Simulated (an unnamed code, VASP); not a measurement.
**Cross-check of KCdCO3F between VASP and the unnamed code**

Aim: how closely do two programs agree when they are given the same cell, functional and k mesh? The cell is taken from a series of runs on this material, whose earlier steps may have relaxed, scaled, displaced or heated it; both programs get it as it stands.

Main program and level: unnamed code; plane waves, with VASP 6.6.1 beside it; single point at PBEsol.

## 1. The structure

Symmetry: P-6m2, No. 187, hexagonal system. The conventional cell has a = 5.132 Å, b = 5.132 Å, c = 4.432 Å, α = 90.00°, β = 90.00°, γ = 120.00°. Nearest to Cd lie 2 F at 2.22 Å and 6 O at 2.58 Å. Nearest to K lie 6 O at 2.80 Å and 3 F at 2.96 Å. F has 2 Cd at 2.22 Å and 3 K at 2.96 Å nearest. Nearest to O lie 1 C at 1.25 Å and 2 Cd at 2.58 Å and 2 K at 2.80 Å. Nearest to C lie 3 O at 1.25 Å. Farther neighbours and most contacts between anions are not listed.

## 2. The unnamed code: single point, PBEsol

The unnamed code runs on its default PAW (the set named soft_2) files.

With cell and atoms fixed, the geometry can't cause a difference; cores, projectors, grids and the points listed under the comparison can.

input.yaml

```yaml
crystal:
  lattice:
    - [5.1324, 0.0, 0.0]
    - [-2.5662, 4.4447887824, 0.0]
    - [0.0, 0.0, 4.4324]
  atoms:
    - { symbol: Cd, position: [0.6666666667, 0.3333333333, 0.5] }
    - { symbol: K, position: [0.0, 0.0, 0.0] }
    - { symbol: F, position: [0.6666666667, 0.3333333333, 0.0] }
    - { symbol: O, position: [0.1925, 0.385, 0.5] }
    - { symbol: O, position: [0.1925, 0.8075, 0.5] }
    - { symbol: O, position: [0.615, 0.8075, 0.5] }
    - { symbol: C, position: [0.3333333333, 0.6666666667, 0.5] }
hamiltonian:
  xc: pbesol
  pseudopotentials: { kind: paw }
kpoints:
  mp_grid: { grid: [5, 5, 5] }
scf:
  occupations: { method: gaussian, width: 0.01 }
  n_extra_bands: 5
output:
  forces: true
  stress: true
  eigenvalues: true
```

Launch:

```console
$ dft run input.yaml --threads 4 --pin off --max-ram 9216MiB --backend cpu --events-out ev --progress --plain --runs-dir out
```

Numbers of over 12 decimals in the logs are rounded to 6 here.

Log:

```text
scf.n_extra_bands = 5 over 29 filled bands (N_el = 58.0): the run solves 34 bands
Engine: dft, x86_64-unknown-linux-gnu
Pseudopotentials: kind: paw
Pseudopotential: Cd, paw, valence charge 20, recommended cutoff 420 eV (normal), Cd.paw
Pseudopotential: K, paw, valence charge 9, recommended cutoff 420 eV (normal), K.paw
Pseudopotential: F, paw, valence charge 7, recommended cutoff 420 eV (normal), F.paw
Pseudopotential: O, paw, valence charge 6, recommended cutoff 420 eV (normal), O.paw
Pseudopotential: C, paw, valence charge 4, recommended cutoff 420 eV (normal), C.paw
Functional definition: PBEsol
  exchange = pbesol_x
  correlation = pbesol_c
Crystal: 7 atoms, lattice volume = 101.114 Å³
Basis set: ecut = 420 eV, 1977 PW (Γ), exchange–correlation on 72×72×60 points (8 copies of the dense FFT grid, shifted against one another)
Bands: 34, of which v1, the nominal top of the filled ones, is band 29 counted from 1 (28 counted from 0)
Symmetry: 12 space group operations
Space group: P-6m2 (ITA 187), of the structure as read, at distance tolerance 4.7e-5 Å
k-points: 15 of 125 (time reversal used)
Non-local potential: Cd, projectors of the file, l = 0: 3, l = 1: 2, l = 2: 2, l = 3: 1
Non-local potential: K, projectors of the file, l = 0: 3, l = 1: 2, l = 2: 2
Non-local potential: F, projectors of the file, l = 0: 2, l = 1: 2, l = 2: 1
Non-local potential: O, projectors of the file, l = 0: 2, l = 1: 2, l = 2: 1
Non-local potential: C, projectors of the file, l = 0: 2, l = 1: 2, l = 2: 1
PAW form: soft (Blöchl's): semilocal exchange-correlation on the pseudo side does not see the compensation charge
PAW frozen core: Cd, regenerated for the run's functional, and the local potential with it (the file was generated under x = pbe(κ = 0.804, μ = 0.219515), c = pbe(β = 0.066725))
PAW frozen core: K, regenerated for the run's functional, and the local potential with it (the file was generated under x = pbe(κ = 0.804, μ = 0.219515), c = pbe(β = 0.066725))
PAW frozen core: F, regenerated for the run's functional, and the local potential with it (the file was generated under x = pbe(κ = 0.804, μ = 0.219515), c = pbe(β = 0.066725))
PAW frozen core: O, regenerated for the run's functional, and the local potential with it (the file was generated under x = pbe(κ = 0.804, μ = 0.219515), c = pbe(β = 0.066725))
PAW frozen core: C, regenerated for the run's functional, and the local potential with it (the file was generated under x = pbe(κ = 0.804, μ = 0.219515), c = pbe(β = 0.066725))
PAW one-centre angular grid: Cd, 590 points (default); XC on 64 Gauss nodes
PAW one-centre angular grid: K, 110 points (default); XC on 64 Gauss nodes
PAW one-centre angular grid: F, 110 points (default); XC on 64 Gauss nodes
PAW one-centre angular grid: O, 110 points (default); XC on 64 Gauss nodes
PAW one-centre angular grid: C, 110 points (default); XC on 64 Gauss nodes
Initial density: superposition of atomic densities (neutral atoms: chi_scale 0, normalization atom), corrected by the library's trained network
Initial wavefunctions: pseudopotential atomic-orbital guess
Functional: x = pbesol(κ = 0.804, μ = 0.123457), c = pbesol(β = 0.046)
SCF iter   1: F=—  HF=-12431.537365 eV  |F-HF|=—  |Δ(HF+E_count)|=         —  Δρ=1.19e-2  dr2=1.01e-1  ethr=1.77e-3  ⟨swp⟩=7.5  Hψ=2228  notcnv=0
preconditioner: auto → Resta (q_TF=auto, 2.487 Å⁻¹)  ε∞=3.9  [insulator: Δε(μ)=1.509 eV  Ē_g=15.400 eV  σ=0.010 eV  W_gap=1.00  n_scr=26 (ndim 8)  ℏωp=26.1 eV  f_vac=0.134  D(μ)=0.00/eV (n_scr^D=0)  ε∞_Penn≈3.9]
SCF iter   2: F=—  HF=-12431.511886 eV  |F-HF|=—  |Δ(HF+E_count)|=   2.55e-2  Δρ=3.07e-3  dr2=5.24e-3  ethr=1.73e-4  ⟨swp⟩=2.0  Hψ=1035  notcnv=0  defer=15
SCF iter   3: F=—  HF=-12431.511235 eV  |F-HF|=—  |Δ(HF+E_count)|=   6.51e-4  Δρ=1.12e-3  dr2=1.41e-3  ethr=9.04e-6  ⟨swp⟩=2.0  Hψ=914  notcnv=0  defer=15
SCF iter   4: F=—  HF=-12431.511331 eV  |F-HF|=—  |Δ(HF+E_count)|=   9.58e-5  Δρ=8.12e-4  dr2=4.85e-4  ethr=2.43e-6  ⟨swp⟩=2.1  Hψ=752  notcnv=0  defer=15
SCF iter   5: F=—  HF=-12431.511316 eV  |F-HF|=—  |Δ(HF+E_count)|=   1.48e-5  Δρ=1.66e-4  dr2=4.44e-5  ethr=8.37e-7  ⟨swp⟩=2.0  Hψ=812  notcnv=0  defer=15
SCF iter   6: F=—  HF=-12431.511150 eV  |F-HF|=—  |Δ(HF+E_count)|=   1.66e-4  Δρ=5.49e-5  dr2=4.95e-6  ethr=7.66e-8  ⟨swp⟩=2.0  Hψ=880  notcnv=0  defer=15
SCF iter   7: F=—  HF=-12431.511153 eV  |F-HF|=—  |Δ(HF+E_count)|=   3.17e-6  Δρ=1.89e-5  dr2=4.62e-7  ethr=8.53e-9  ⟨swp⟩=2.0  Hψ=785  notcnv=0  defer=15
SCF iter   8: F=-12431.511153 eV  HF=-12431.511153 eV  |F-HF|=5.21e-8  |Δ(HF+E_count)|=   4.26e-7  Δρ=5.17e-6  dr2=4.72e-8  ethr=1.72e-10  ⟨swp⟩=10.2  Hψ=2349  notcnv=0
SCF 1 converged in 8 iterations: F = -12431.511153 eV  dr2 = 4.72e-8
  greatest PAW one-centre occupation: 1.000 electrons in one spin orbital (limit 2), on the Cd atom at site 0 (counted from 0), in its partial waves of l = 1
SCF converged after 8 iterations
Free energy (F): -12431.511153 eV
Harris-Foulkes:  -12431.511153 eV  (|F-HF|=5.21e-8)
Internal energy: -12431.511153 eV  (E = F + TS)
E sigma→0 (E₀):  -12431.511153 eV
Fermi energy:    5.812938 eV
--- Per-component energies (eV) ---
  E_band       = -722.210267
  E_kinetic    = 1584.402795
  E_local      = -6605.720998  (includes V_loc(G=0)·N_el)
  E_nonlocal   = 301.013426
  E_hartree    = 2788.073536
  E_xc         = -651.480237
  E_vxc        = -822.600413  (∫ρ·V_xc dr)
  E_paw        = -5526.290417  (= ΣΔE_a)
  E_vpaw       = -755.449138  (= ΣTr[D̂ρ^β])
  E_aug_tail   = 0.009416  (compensation charges beyond the density's cutoff)
  E_ewald      = -4322.137926
  E_core_change = 0.619252  (= ΣΔE_core)
  E_smearing   = -0.000000  (= −TS)
  E_closure    = -0.000000  (closes the sum)
  Σ components = -12431.511153   (vs F -12431.511153, Δ=0.00e0)
--- Forces (eV/Å), atoms counted from 1 ---
  atom   1  Cd     0.00000000     0.00000000     0.00000000
  atom   2  K      0.00000000    -0.00000000     0.00000000
  atom   3  F      0.00000000     0.00000000     0.00000000
  atom   4  O     -0.00000000    -2.93855642     0.00000000
  atom   5  O     -2.54486451     1.46927821     0.00000000
  atom   6  O      2.54486451     1.46927821     0.00000000
  atom   7  C      0.00000000     0.00000000     0.00000000
  max |Σ_I F_I| component: 8.88e-16 eV/Å
--- Stress (GPa, compression-positive) ---
        5.110830       0.000000       0.000000
       -0.000000       5.110830       0.000000
        0.000000       0.000000      -2.082637
  P = ⅓ Tr σ = 2.7130 GPa (27.130 kbar)
--- Band table (eV; the first three rows and the last of 15) ---
  k-point 0: bands = [... 25 lower, 3.0908, 3.4421, 3.4421, 5.0150, 6.6067, 11.1770, 11.2937, 13.5993, ... 1 higher]
  k-point 1: bands = [... 25 lower, 3.0501, 3.4610, 3.4610, 5.0165, 7.1898, 10.9938, 11.4834, 13.6853, ... 1 higher]
  k-point 2: bands = [... 25 lower, 2.9569, 3.4913, 3.4913, 5.0192, 8.5080, 10.4094, 11.5496, 13.6873, ... 1 higher]
  k-point 14: bands = [... 25 lower, 3.2772, 3.4240, 3.5019, 4.7072, 10.0912, 11.4799, 12.0238, 12.2908, ... 1 higher]
```

It took 2.3 s on 4 threads of AMD EPYC 7R13 (Zen 3), shared host; peak memory 0.45 GiB.

The run ends at a pressure of 2.71 GPa, with forces up to 2.9 eV/Å.

## 3. VASP: single point, PBEsol

The same cell, functional, mesh and smearing now go to VASP, with its own data sets and cutoff.

Lines of VASP's logs that name or quote its potential files are left out.

INCAR

```
SYSTEM = KCdCO3F
PREC = Accurate
ENCUT = 790
EDIFF = 1E-06
NELM = 100
ISMEAR = 0
SIGMA = 0.01
LREAL = .FALSE.
ALGO = Normal
GGA = PS
NBANDS = 36
LORBIT = 11
LWAVE = .FALSE.
LCHARG = .FALSE.
KPAR = 2
ISIF = 2
```

POSCAR

```
KCdCO3F
1.0
    5.1324000000      0.0000000000      0.0000000000
   -2.5662000000      4.4447887824      0.0000000000
    0.0000000000      0.0000000000      4.4324000000
Cd K F O C
1 1 1 3 1
Direct
    0.6666666667      0.3333333333      0.5000000000
    0.0000000000      0.0000000000      0.0000000000
    0.6666666667      0.3333333333      0.0000000000
    0.1925000000      0.3850000000      0.5000000000
    0.1925000000      0.8075000000      0.5000000000
    0.6150000000      0.8075000000      0.5000000000
    0.3333333333      0.6666666667      0.5000000000
```

KPOINTS

```
Automatic mesh
0
Gamma
5 5 5
0 0 0
```

Potentials, in the order of the species: Cd_sv_GW, K_sv_GW, F_GW, O_GW and C_GW (PBE family, release 64).

Launch:

```console
$ mpirun -np 2 vasp_std
```

Log:

```text
[banner, memory and clock lines left out]
running    2 mpi-ranks, on    1 nodes
 distrk:  each k-point on    1 cores,    2 groups
 distr:  one band on    1 cores,    1 groups

 POSCAR found type information on POSCAR CdK F O C
 POSCAR found :  5 types and       7 ions
|                                                                             |
|               ----> ADVICE to this user running VASP <----                  |
|                                                                             |
|     You enforced a specific xc type in the INCAR file but a different       |
|     [... a line on the potential file left out ...]
|     I HOPE YOU KNOW WHAT YOU ARE DOING!                                     |
|                                                                             |

 LDA part: xc-table for (Slater+PW92), standard interpolation
 POSCAR, INCAR and KPOINTS ok, starting setup
 FFT: planning ... GRIDC
 FFT: planning ... GRID_SOFT
 FFT: planning ... GRID
 WAVECAR not read
 entering main loop
       N       E                     dE             d eps       ncg     rms          rms(c)
DAV:   1     0.142423751240E+04    0.14242E+04   -0.36695E+04  1176   0.244E+03
DAV:   2     0.238847407500E+03   -0.11854E+04   -0.11445E+04  1088   0.888E+02
DAV:   3    -0.262767883738E+02   -0.26512E+03   -0.25848E+03  1684   0.422E+02
DAV:   4    -0.486611000754E+02   -0.22384E+02   -0.22228E+02  1824   0.161E+02
DAV:   5    -0.492776305003E+02   -0.61653E+00   -0.61388E+00  1776   0.293E+01    0.152E+01
DAV:   6    -0.443344913147E+02    0.49431E+01   -0.15105E+01  1696   0.772E+01    0.102E+01
DAV:   7    -0.442797494179E+02    0.54742E-01   -0.23425E+00  1640   0.150E+01    0.752E+00
DAV:   8    -0.442397596976E+02    0.39990E-01   -0.68454E-01  1808   0.109E+01    0.132E+00
DAV:   9    -0.442109966084E+02    0.28763E-01   -0.22972E-01  1856   0.751E+00    0.749E-01
DAV:  10    -0.442104543892E+02    0.54222E-03   -0.22355E-02  1568   0.244E+00    0.231E-01
DAV:  11    -0.442108676757E+02   -0.41329E-03   -0.33571E-03  1616   0.735E-01    0.114E-01
DAV:  12    -0.442109743139E+02   -0.10664E-03   -0.37804E-04  1624   0.301E-01    0.169E-02
DAV:  13    -0.442110076235E+02   -0.33310E-04   -0.30838E-05  1608   0.616E-02    0.997E-03
DAV:  14    -0.442110214022E+02   -0.13779E-04   -0.95416E-06  1224   0.230E-02    0.426E-03
DAV:  15    -0.442110238787E+02   -0.24765E-05   -0.26461E-06  1144   0.152E-02    0.298E-03
DAV:  16    -0.442110239077E+02   -0.29001E-07   -0.30796E-07  1032   0.134E-02
   1 F= -.44211024E+02 E0= -.44211024E+02  d E =0.000000E+00
```

Parts of OUTCAR (step 3):

```text
ion  position               nearest neighbor table
   1  0.667  0.333  0.500-   3 2.22   3 2.22
   2  0.000  0.000  0.000-
   3  0.667  0.333  0.000-   1 2.22   1 2.22
   4  0.193  0.385  0.500-   7 1.25
   5  0.193  0.807  0.500-   7 1.25
   6  0.615  0.807  0.500-   7 1.25
   7  0.333  0.667  0.500-   5 1.25   6 1.25   4 1.25

  LATTYP: Found a hexagonal cell.
 ALAT       =     5.1324000000
 C/A-ratio  =     0.8636115657

 Subroutine GETGRP returns: Found 12 space group operations
 (whereof 12 operations were pure point group operations)

The static configuration has the point symmetry D_3h.

 Found     15 irreducible k-points:

   k-points           NKPTS =     15   k-points in BZ     NKDIM =     15   number of bands    NBANDS=     36

   dimension x,y,z NGX =    48 NGY =   48 NGZ =   42
   dimension x,y,z NGXF=    96 NGYF=   96 NGZF=   84

   ENCUT  =  790.0 eV  58.06 Ry    7.62 a.u.  11.76 11.76 10.16*2*pi/ulx,y,z

   NELECT =      58.0000    total number of electrons

 k-points in reciprocal lattice and weights: Automatic mesh
   0.00000000  0.00000000  0.00000000       0.008
   0.20000000 -0.00000000  0.00000000       0.048
   0.40000000 -0.00000000  0.00000000       0.048
   0.20000000  0.20000000  0.00000000       0.048
   0.40000000  0.20000000  0.00000000       0.048
   0.00000000  0.00000000  0.20000000       0.016
   0.20000000 -0.00000000  0.20000000       0.096
   0.40000000 -0.00000000  0.20000000       0.096
   0.20000000  0.20000000  0.20000000       0.096
[...]
0.20000000  0.20000000  0.40000000       0.096
   0.40000000  0.20000000  0.40000000       0.096

 average (electrostatic) potential at core
       1 -91.1476       2 -79.1720       3-112.1225       4 -72.6946       5 -72.6946
       6 -72.6946       7 -54.9137

 E-fermi :   1.9634

 k-point     1 :       0.0000    0.0000    0.0000
  band No.  band energies     occupation
    ...
     25      -0.2717      2.00000
     26      -0.2717      2.00000
     27       0.0732      2.00000
     28       0.0732      2.00000
     29       1.6600      2.00000
     30       3.2546      0.00000
     31       7.8149      0.00000
     32       7.8965      0.00000
     33      10.2485      0.00000
     34      10.2485      0.00000
    ...

 k-point     2 :       0.2000   -0.0000    0.0000
  band No.  band energies     occupation
    ...
     25      -0.7366      2.00000
     26      -0.3085      2.00000
     27       0.0798      2.00000
     28       0.0915      2.00000
     29       1.5964      2.00000
     30       3.9195      0.00000
     31       7.8926      0.00000
     32       7.8967      0.00000
     33      10.1789      0.00000
     34      10.4221      0.00000
    ...

 k-point     3 :       0.4000   -0.0000    0.0000
  band No.  band energies     occupation
    ...
     25      -1.3630      2.00000
     26      -0.4023      2.00000
     27       0.0903      2.00000
     28       0.1196      2.00000
     29       1.5286      2.00000
     30       5.0961      0.00000
     31       7.6965      0.00000
     32       7.9050      0.00000
     33       9.9899      0.00000
     34      10.8050      0.00000
    ...

  Total        3.4702476      3.4702476     -1.4512737      0.0000000      0.0000000      0.0000000
  in kB       54.9870571     54.9870571    -22.9958431      0.0000000      0.0000000      0.0000000
  external PRESSURE =      28.9927571 kB  Pullay stress =       0.0000000 kB

  energy-cutoff  :      790.00
  volume of cell :      101.11
      direct lattice vectors                 reciprocal lattice vectors
     5.132400000  0.000000000  0.000000000     0.194840620  0.112491285  0.000000000
    -2.566200000  4.444788782  0.000000000     0.000000000  0.224982569  0.000000000
     0.000000000  0.000000000  4.432400000     0.000000000  0.000000000  0.225611407

 POSITION                                       TOTAL-FORCE (eV/Angst)
 -----------------------------------------------------------------------------------
      2.56620      1.48160      2.21620         0.000000      0.000000     -0.000000
      0.00000      0.00000      0.00000        -0.000000      0.000000     -0.000000
      2.56620      1.48160      0.00000        -0.000000      0.000000     -0.000000
      0.00000      1.71124      2.21620         0.000000     -3.126714     -0.000000
     -1.08422      3.58917      2.21620        -2.707814      1.563357      0.000000
      1.08422      3.58917      2.21620         2.707814      1.563357      0.000000
     -0.00000      2.96319      2.21620         0.000000      0.000000     -0.000000
 -----------------------------------------------------------------------------------
    total drift:                               -0.000003      0.000001      0.000000

  FREE ENERGIE OF THE ION-ELECTRON SYSTEM (eV)
  ---------------------------------------------------
  free  energy   TOTEN  =       -44.2110239077 eV

  energy  without entropy=      -44.2110239077  energy(sigma->0) =      -44.21102391

 total charge
# of ion       s       p       d       f       tot
--------------------------------------------------
    1        2.159   6.110   9.271   0.010  17.551
    2        2.084   5.854   0.063   0.000   8.001
    3        1.660   4.108   0.000   0.000   5.768
    4        1.535   3.541   0.000   0.000   5.075
    5        1.535   3.541   0.000   0.000   5.075
    6        1.535   3.541   0.000   0.000   5.075
    7        0.845   1.773   0.000   0.000   2.618
--------------------------------------------------
tot         11.353  28.467   9.334   0.010  49.164

[... 3 further parts left out ...]
```

The run ends at a pressure of 2.90 GPa, with forces up to 3.1 eV/Å.

## 4. Comparison

Known differences besides the potentials themselves: the cutoff is 420 eV in the unnamed code and 790 eV in VASP; the unnamed code makes its cores anew for this functional, VASP keeps those of its PBE data sets; VASP leaves aspherical gradient terms in its spheres out (LASPH is not set), the unnamed code keeps them. Total energies have different zeros and are not compared.

The two programs side by side:

```
                                        quantity  unnamed  VASP  difference
                                  pressure (GPa)    2.71   2.90       -0.19
pressure without the unnamed code's Pulay correction (GPa)    2.14   2.90       -0.76
                          gap on the k mesh (eV)   1.587  1.590      -0.003
```

Forces (eV/Å; atoms numbered as in POSCAR):

| atom | unnamed code x, y, z | VASP x, y, z |
| --- | --- | --- |
| Cd1 | 0.000, 0.000, 0.000 | 0.000, 0.000, 0.000 |
| K2 | 0.000, 0.000, 0.000 | 0.000, 0.000, 0.000 |
| F3 | 0.000, 0.000, 0.000 | 0.000, 0.000, 0.000 |
| O4 | 0.000, -2.939, 0.000 | 0.000, -3.127, 0.000 |
| O5 | -2.545, 1.469, 0.000 | -2.708, 1.563, 0.000 |
| O6 | 2.545, 1.469, 0.000 | 2.708, 1.563, 0.000 |
| C7 | 0.000, 0.000, 0.000 | 0.000, 0.000, 0.000 |

The forces differ by 71 meV/Å r.m.s., which is 6.0 % of the r.m.s. force of 1.18 eV/Å (both taken over all components). A gap on the mesh is an upper bound, since the band edges may lie between its points. The unnamed code's pressure holds a Pulay correction of 0.57 GPa; VASP's holds none.

## 5. Further runs

Further runs change the set-up of one program: the unnamed code's method, potentials or start, or VASP's data sets, cutoff or form of LDA. The table gives the unnamed code less VASP for each quantity, since a change that brings one quantity closer may part another.

```
                                                                       run  r.m.s. force difference (meV/Å)  pressure (GPa)  gap on the k mesh (eV)  pressure without the unnamed code's Pulay correction (GPa)
                                                                  as above                               71           -0.19                 -0.0027                                             -0.76
VASP with the data sets Cd, K_sv, F_h, O_h and C_h and a cutoff of 1240 eV                               15           -0.22                   0.036                                             -0.79
```

## 6. Outcome

```yaml
r_m_s_force_difference_single_point_pbesol: 6.0 % of the r.m.s. force
```

What this shows: The r.m.s. force difference is 6.0 % of the r.m.s. force (single point, PBEsol), beyond the 3 % picked in this series as the mark of a large difference. Single point, PBEsol, VASP with the data sets Cd, K_sv, F_h, O_h and C_h and a cutoff of 1240 eV: r.m.s. force difference goes from 71 to 15 meV/Å; the difference in gap on the k mesh goes from -0.0027 to 0.036 eV. How closely two codes agree says nothing of how well the functional describes the real material.

[Lines on the potential files, build, host, timing and source positions are cut from VASP's logs without a mark.]

[Logs are printed without paths, hosts, clocks, repeated set-up lines and the standing remarks that a program may print on its own settings, such as how far it seeks lower states.]

[Hosts, paths, dates, database ids (printed as entryN), source tags and the programs' standing remarks are cut or masked in the printed files.]
